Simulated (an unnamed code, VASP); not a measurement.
# CuCl (Nantokite): VASP beside the unnamed code

Wanted: the spread between two codes on one cell, functional and k mesh. The structure shown comes from an earlier run, which isn't shown and may have moved the atoms alone.

Method: plane waves, with VASP 6.6.1 beside it; PBEsol, in the unnamed code.

## 1. Starting point

Symmetry: F-43m, No. 216, cubic system. Conventional cell: a = 5.522 Å, b = 5.522 Å, c = 5.522 Å, α = 90.00°, β = 90.00°, γ = 90.00°. Nearest to Cu lie 4 Cl at 2.39 Å. Nearest to Cl lie 4 Cu at 2.39 Å. Farther neighbours and most contacts between anions are not listed.

As a file:

```cif
data_structure
_symmetry_space_group_name_H-M 'F-43m'
_symmetry_Int_Tables_number 216
_cell_length_a 5.5219
_cell_length_b 5.5219
_cell_length_c 5.5219
_cell_angle_alpha 90.000
_cell_angle_beta 90.000
_cell_angle_gamma 90.000
_cell_volume 168.37
loop_
_atom_site_label
_atom_site_type_symbol
_atom_site_symmetry_multiplicity
_atom_site_Wyckoff_symbol
_atom_site_fract_x
_atom_site_fract_y
_atom_site_fract_z
_atom_site_occupancy
Cu1 Cu 4 a 0.00000 0.00000 0.00000 1
Cl1 Cl 4 d 0.25000 0.25000 0.75000 1
```

## 2. The unnamed code: elastic constants, PBEsol

The unnamed code runs on its default PAW (the set named soft_2) files.

Elastic constants are differences of stresses under small strains, so they test the stress and the mesh.

File input.yaml:

```yaml
crystal:
  lattice:
    - [0.0, 2.7609341174, 2.7609341174]
    - [2.7609341174, 0.0, 2.7609341174]
    - [2.7609341174, 2.7609341174, 0.0]
  atoms:
    - { symbol: Cu, position: [0.0, 0.0, 0.0] }
    - { symbol: Cl, position: [0.25, 0.25, 0.25] }
kpoints:
  mp_grid: { grid: [10, 10, 10] }
hamiltonian:
  xc: pbesol
scf:
  occupations: { method: fermi_dirac, width: 1.0 }
output:
  forces: true
  stress: true
  eigenvalues: true
elastic:
  mode: relaxed_ion
  stencil: two_point
```

Started as:

```console
> dft run input.yaml --threads 4 --pin off --max-ram 8192MiB --backend cpu --events-out ev --progress --plain --runs-dir out
```

Numbers of over 12 decimals in the logs are rounded to 6 here.

Output:

```text
band count auto-derived: 28 (N_el = 26.0; filled up to band 13; 17 by the electrons, moments and atoms)
Engine: dft, aarch64-unknown-linux-gnu
Pseudopotentials: kind: paw
Pseudopotential: Cu, paw, valence charge 19, recommended cutoff 420 eV (normal), Cu.paw
Pseudopotential: Cl, paw, valence charge 7, recommended cutoff 420 eV (normal), Cl.paw
Functional definition: PBEsol
  exchange = pbesol_x
  correlation = pbesol_c
Crystal: 2 atoms, lattice volume = 42.092 Å³
Basis set: ecut = 420 eV, 869 PW (Γ), exchange–correlation on 54×54×54 points (8 copies of the dense FFT grid, shifted against one another)
Bands: 28, of which v1, the nominal top of the filled ones, is band 13 counted from 1 (12 counted from 0)
Symmetry: 24 space group operations
Space group: F-43m (ITA 216), of the structure as read, at distance tolerance 3.5e-5 Å
k-points: 47 of 1000 (time reversal used)
Non-local potential: Cu, projectors of the file, l = 0: 3, l = 1: 2, l = 2: 3, l = 3: 1
Non-local potential: Cl, projectors of the file, l = 0: 2, l = 1: 2, l = 2: 2
PAW form: soft (Blöchl's): semilocal exchange-correlation on the pseudo side does not see the compensation charge
PAW frozen core: Cu, regenerated for the run's functional, and the local potential with it (the file was generated under x = pbe(κ = 0.804, μ = 0.219515), c = pbe(β = 0.066725))
PAW frozen core: Cl, regenerated for the run's functional, and the local potential with it (the file was generated under x = pbe(κ = 0.804, μ = 0.219515), c = pbe(β = 0.066725))
PAW one-centre angular grid: Cu, 590 points (default); XC on 64 Gauss nodes
PAW one-centre angular grid: Cl, 110 points (default); XC on 64 Gauss nodes
Initial density: superposition of atomic densities (neutral atoms: chi_scale 0, normalization atom), corrected by the library's trained network
Initial wavefunctions: pseudopotential atomic-orbital guess
Functional: x = pbesol(κ = 0.804, μ = 0.123457), c = pbesol(β = 0.046)
SCF iter   1: F=—  HF=-7651.462781 eV  |F-HF|=—  |Δ(HF+E_count)|=         —  Δρ=8.01e-2  dr2=1.91e0  ethr=1.77e-3  ⟨swp⟩=5.8  Hψ=6078  notcnv=0
preconditioner: auto → LDOS  [metal: Δε(μ)=0.426 eV  Ē_g=18.251 eV  σ=1.000 eV  W_gap=0.11  n_scr=14 (ndim 8)  ℏωp=24.3 eV  f_vac=0.166  D(μ)=0.92/eV (n_scr^D=8)  β→1.0]
SCF iter   2: F=—  HF=-7651.542339 eV  |F-HF|=—  |Δ(HF+E_count)|=   7.96e-2  Δρ=7.95e-2  dr2=1.31e0  ethr=1.77e-3  ⟨swp⟩=2.0  Hψ=3004  notcnv=0
preconditioner: auto → none  [metal: Δε(μ)=0.393 eV  Ē_g=19.381 eV  σ=1.000 eV  W_gap=0.10  n_scr=14 (ndim 8)  ℏωp=24.3 eV  f_vac=0.174  D(μ)=0.47/eV (n_scr^D=0)  β→0.5]
SCF iter   3: F=—  HF=-7651.202456 eV  |F-HF|=—  |Δ(HF+E_count)|=   3.40e-1  Δρ=1.42e-2  dr2=4.01e-2  ethr=1.77e-3  ⟨swp⟩=3.0  Hψ=2317  notcnv=0
SCF iter   4: F=—  HF=-7651.197636 eV  |F-HF|=—  |Δ(HF+E_count)|=   4.82e-3  Δρ=4.38e-3  dr2=7.76e-3  ethr=1.54e-4  ⟨swp⟩=2.3  Hψ=1743  notcnv=0
SCF iter   5: F=—  HF=-7651.196933 eV  |F-HF|=—  |Δ(HF+E_count)|=   7.03e-4  Δρ=7.16e-4  dr2=1.51e-4  ethr=2.98e-5  ⟨swp⟩=1.0  Hψ=1668  notcnv=0
SCF iter   6: F=—  HF=-7651.197104 eV  |F-HF|=—  |Δ(HF+E_count)|=   1.71e-4  Δρ=3.04e-4  dr2=2.46e-5  ethr=5.79e-7  ⟨swp⟩=2.4  Hψ=1881  notcnv=0
SCF iter   7: F=—  HF=-7651.197100 eV  |F-HF|=—  |Δ(HF+E_count)|=   4.45e-6  Δρ=2.94e-5  dr2=2.48e-7  ethr=9.47e-8  ⟨swp⟩=1.0  Hψ=1316  notcnv=0
SCF iter   8: F=—  HF=-7651.197098 eV  |F-HF|=—  |Δ(HF+E_count)|=   2.29e-6  Δρ=1.45e-6  dr2=8.42e-10  ethr=9.54e-10  ⟨swp⟩=1.2  Hψ=1349  notcnv=0
SCF iter   9: F=—  HF=-7651.197098 eV  |F-HF|=—  |Δ(HF+E_count)|=  3.85e-10  Δρ=2.86e-7  dr2=2.92e-11  ethr=3.24e-12  ⟨swp⟩=2.4  Hψ=2015  notcnv=0
SCF iter  10: F=-7651.197098 eV  HF=-7651.197098 eV  |F-HF|=3.64e-12  |Δ(HF+E_count)|=  4.55e-12  Δρ=1.75e-8  dr2=8.20e-14  ethr=1.00e-12  ⟨swp⟩=3.6  Hψ=4641  notcnv=0
SCF 1 converged in 10 iterations: F = -7651.197098 eV  dr2 = 8.20e-14
  greatest PAW one-centre occupation: 1.000 electrons in one spin orbital (limit 2), on the Cu atom at site 0 (counted from 0), in its partial waves of l = 0
Crystal: 2 atoms, lattice volume = 42.008 Å³
Symmetry: 8 space group operations
k-points: 102 of 1000 (time reversal used)
Initial density: handed on by an earlier stage of this run
Initial wavefunctions: those handed on with the density
[...]
preconditioner: auto → Kerker (q_TF=auto, 2.519 Å⁻¹)  [metal: Δε(μ)=0.262 eV  Ē_g=18.792 eV  σ=1.000 eV  W_gap=0.07  n_scr=14 (ndim 8)  ℏωp=24.3 eV  f_vac=0.112  D(μ)=0.67/eV (n_scr^D=0)]
[...]
SCF 8 converged in 12 iterations: F = -7651.197093 eV  dr2 = 2.52e-14
relax step   1: F+E_penalty+E_count = -7651.19709251 eV  Δ(F+E_penalty+E_count) = +0.000e0 eV  max|allowed force component| = 5.292e-3 eV/Å  Δτ_max = 0.0000 Å  (12 SCF iters, accepted)
[...]
SCF iter  10: F=-7651.197101 eV  HF=-7651.197101 eV  |F-HF|=0.00e0  |Δ(HF+E_count)|=    0.00e0  Δρ=5.96e-9  dr2=1.13e-14  ethr=1.00e-12  ⟨swp⟩=4.0  Hψ=10813  notcnv=0
SCF 9 converged in 10 iterations: F = -7651.197101 eV  dr2 = 1.13e-14
relax step   2: F+E_penalty+E_count = -7651.19710053 eV  Δ(F+E_penalty+E_count) = -8.020e-6 eV  max|allowed force component| = 7.803e-9 eV/Å  Δτ_max = 0.0015 Å  (10 SCF iters, accepted)
iter 1 solved again at ethr=1.00e-12 eV; its pass at ethr=3.10e-3 eV (dr2=1.42e-11 eV) is discarded
SCF iter   1: F=—  HF=-7651.197103 eV  |F-HF|=—  |Δ(HF+E_count)|=         —  Δρ=2.96e-7  dr2=1.51e-11  ethr=1.00e-12  ⟨swp⟩=2.0  Hψ=20994  notcnv=0
SCF iter   2: F=—  HF=-7651.197101 eV  |F-HF|=—  |Δ(HF+E_count)|=   2.69e-6  Δρ=1.61e-7  dr2=4.71e-12  ethr=5.80e-14 (applied; sched 1.00e-12)  ⟨swp⟩=3.4  Hψ=9754  notcnv=0
SCF iter   3: F=—  HF=-7651.197101 eV  |F-HF|=—  |Δ(HF+E_count)|=  9.09e-13  Δρ=8.31e-8  dr2=1.24e-12  ethr=1.81e-14 (applied; sched 1.00e-12)  ⟨swp⟩=2.0  Hψ=5638  notcnv=0
SCF iter   4: F=—  HF=-7651.197101 eV  |F-HF|=—  |Δ(HF+E_count)|=  1.82e-12  Δρ=7.87e-8  dr2=1.08e-12  ethr=4.78e-15 (applied; sched 1.00e-12)  ⟨swp⟩=1.0  Hψ=4788  notcnv=0
SCF iter   5: F=—  HF=-7651.197101 eV  |F-HF|=—  |Δ(HF+E_count)|=  9.09e-13  Δρ=4.34e-8  dr2=3.25e-13  ethr=4.16e-15 (applied; sched 1.00e-12)  ⟨swp⟩=1.0  Hψ=4788  notcnv=0
SCF iter   6: F=—  HF=-7651.197101 eV  |F-HF|=—  |Δ(HF+E_count)|=    0.00e0  Δρ=3.04e-8  dr2=1.63e-13  ethr=1.25e-15 (applied; sched 1.00e-12)  ⟨swp⟩=1.0  Hψ=4788  notcnv=0
SCF iter   7: F=—  HF=-7651.197101 eV  |F-HF|=—  |Δ(HF+E_count)|=  1.82e-12  Δρ=2.59e-8  dr2=1.16e-13  ethr=1.00e-12  ⟨swp⟩=3.0  Hψ=9111  notcnv=0
SCF iter   8: F=-7651.197101 eV  HF=-7651.197101 eV  |F-HF|=2.73e-12  |Δ(HF+E_count)|=  1.82e-12  Δρ=1.32e-8  dr2=2.92e-14  ethr=1.00e-12  ⟨swp⟩=3.0  Hψ=9536  notcnv=0
SCF 10 converged in 8 iterations: F = -7651.197101 eV  dr2 = 2.92e-14
SCF converged after 10 iterations
Free energy (F): -7651.197098 eV
Harris-Foulkes:  -7651.197098 eV  (|F-HF|=3.64e-12)
Internal energy: -7648.467173 eV  (E = F + TS)
E sigma→0 (E₀):  -7649.832135 eV
Entropy (-TS):   -2.729924 eV (-1364.962 meV/atom)
Fermi energy:    7.783058 eV
--- Per-component energies (eV) ---
  E_band       = -555.190428
  E_kinetic    = 458.581578
  E_local      = -5930.612914  (includes V_loc(G=0)·N_el)
  E_nonlocal   = 429.696755
  E_hartree    = 2589.286314
  E_xc         = -191.688099
  E_vxc        = -232.412405  (∫ρ·V_xc dr)
  E_paw        = -2274.865271  (= ΣΔE_a)
  E_vpaw       = -459.016396  (= ΣTr[D̂ρ^β])
  E_aug_tail   = 0.000353  (compensation charges beyond the density's cutoff)
  E_ewald      = -2729.150524
  E_core_change = 0.284634  (= ΣΔE_core)
  E_smearing   = -2.729924  (= −TS)
  E_closure    = 0.000000  (closes the sum)
  Σ components = -7651.197098   (vs F -7651.197098, Δ=0.00e0)
--- Forces (eV/Å), atoms counted from 1 ---
  atom   1  Cu    -0.00000000     0.00000000     0.00000000
  atom   2  Cl    -0.00000000    -0.00000000    -0.00000000
  max |Σ_I F_I| component: 1.43e-16 eV/Å
--- Stress (GPa, compression-positive) ---
        0.005690       0.000000      -0.000000
       -0.000000       0.005690       0.000000
       -0.000000       0.000000       0.005690
  P = ⅓ Tr σ = 0.0057 GPa (0.057 kbar)
--- Band table (eV; the first three rows and the last of 47) ---
  k-point 0: bands = [... 9 lower, 4.0698, 5.6108, 5.6108, 5.6108, 6.6045, 12.9033, 12.9033, 12.9033, ... 11 higher]
  k-point 1: bands = [... 9 lower, 4.0657, 5.3209, 5.5627, 5.5627, 7.0639, 12.6450, 13.0269, 13.0269, ... 11 higher]
  k-point 2: bands = [... 9 lower, 4.0620, 4.8940, 5.4362, 5.4362, 7.8721, 12.2448, 13.2785, 13.2785, ... 11 higher]
  k-point 46: bands = [... 9 lower, 4.0246, 4.2115, 4.3704, 4.7314, 10.9074, 11.0550, 13.8110, 14.0090, ... 11 higher]
--- Elastic constants: 2 strain directions × 2 members + reference (group order 24) ---
  dense FFT box of the reference and of every strained cell: 27×27×27
  strains applied: 11, 23; error gains: componentwise 1.00 (the most a stress slope's error grows in a printed constant), spectral 1.73 (1 for all six strains in a standard setting)
  C = ∂σ_k/∂η_j (tension-positive GPa; Voigt order 11 22 33 23 13 12):
        37.267     31.707     31.707      0.000     -0.000     -0.000
        31.707     37.267     31.707      0.000      0.000     -0.000
        31.707     31.707     37.267      0.000     -0.000      0.000
        -0.000      0.000     -0.000      3.671      0.000     -0.000
        -0.000     -0.000      0.000      0.000      3.671      0.000
        -0.000      0.000     -0.000      0.000      0.000      3.671
  reference stress σ⁰ (GPa):     -0.006     -0.006     -0.006     -0.000      0.000      0.000
  C* (energy form; C + prestress term) asymmetry max|C*_kj − C*_jk| = 3.553e-15 GPa — a small one proves nothing (zero by symmetry where the batch's group is 432, −43m or m−3m); a large one is finite-difference/SCF noise where every solve meets its electron count
  moduli (Voigt/Reuss/Hill, GPa): K = 33.56/33.56/33.56   G = 3.31/3.25/3.28   E = 9.54   ν = 0.453
  mechanically stable: yes (min eigenvalue of sym C = 3.67 GPa)
  strain η (Voigt 11):  stress-route row diagonal C_11 = 37.27 GPa, energy-path curvature d²(F+E_count+ΔE)/dδ²/Ω₀ = 37.15 GPa
         δ    σ_11 (GPa)             F (eV)   n_scf  n_hpsi   n_pw
    -2.000e-3      -0.0801       -7651.1970802      11   54558    869   relax 0 steps, max|allowed force component| 2.97e-17 eV/Å
     2.000e-3       0.0690       -7651.1970859       8   46968    869   relax 0 steps, max|allowed force component| 2.95e-17 eV/Å
  strain η (Voigt 23):  stress-route row diagonal C_44 = 3.67 GPa, energy-path curvature d²(F+E_count+ΔE)/dδ²/Ω₀ = 3.72 GPa
         δ    σ_23 (GPa)             F (eV)   n_scf  n_hpsi   n_pw
    -2.000e-3      -0.0073       -7651.1971005       8   70974    869   relax 3 steps, max|allowed force component| 4.03e-8 eV/Å
     2.000e-3       0.0073       -7651.1971005       8   70694    869   relax 2 steps, max|allowed force component| 7.80e-9 eV/Å
```

The job ended after 38 s (4 threads of Arm Neoverse V1, shared host; peak memory 0.56 GiB).

(Part 1 of 2 ends here.)

[Lines on the potential files, build, host, timing and source positions are cut from VASP's logs without a mark.]

[Logs are printed without paths, hosts, clocks, repeated set-up lines and the standing remarks that a program may print on its own settings, such as how far it seeks lower states.]

[Hosts, paths, dates, database ids (printed as entryN), source tags and the programs' standing remarks are cut or masked in the printed files.]

[VASP runs that did not converge can be left out without a line of their own.]
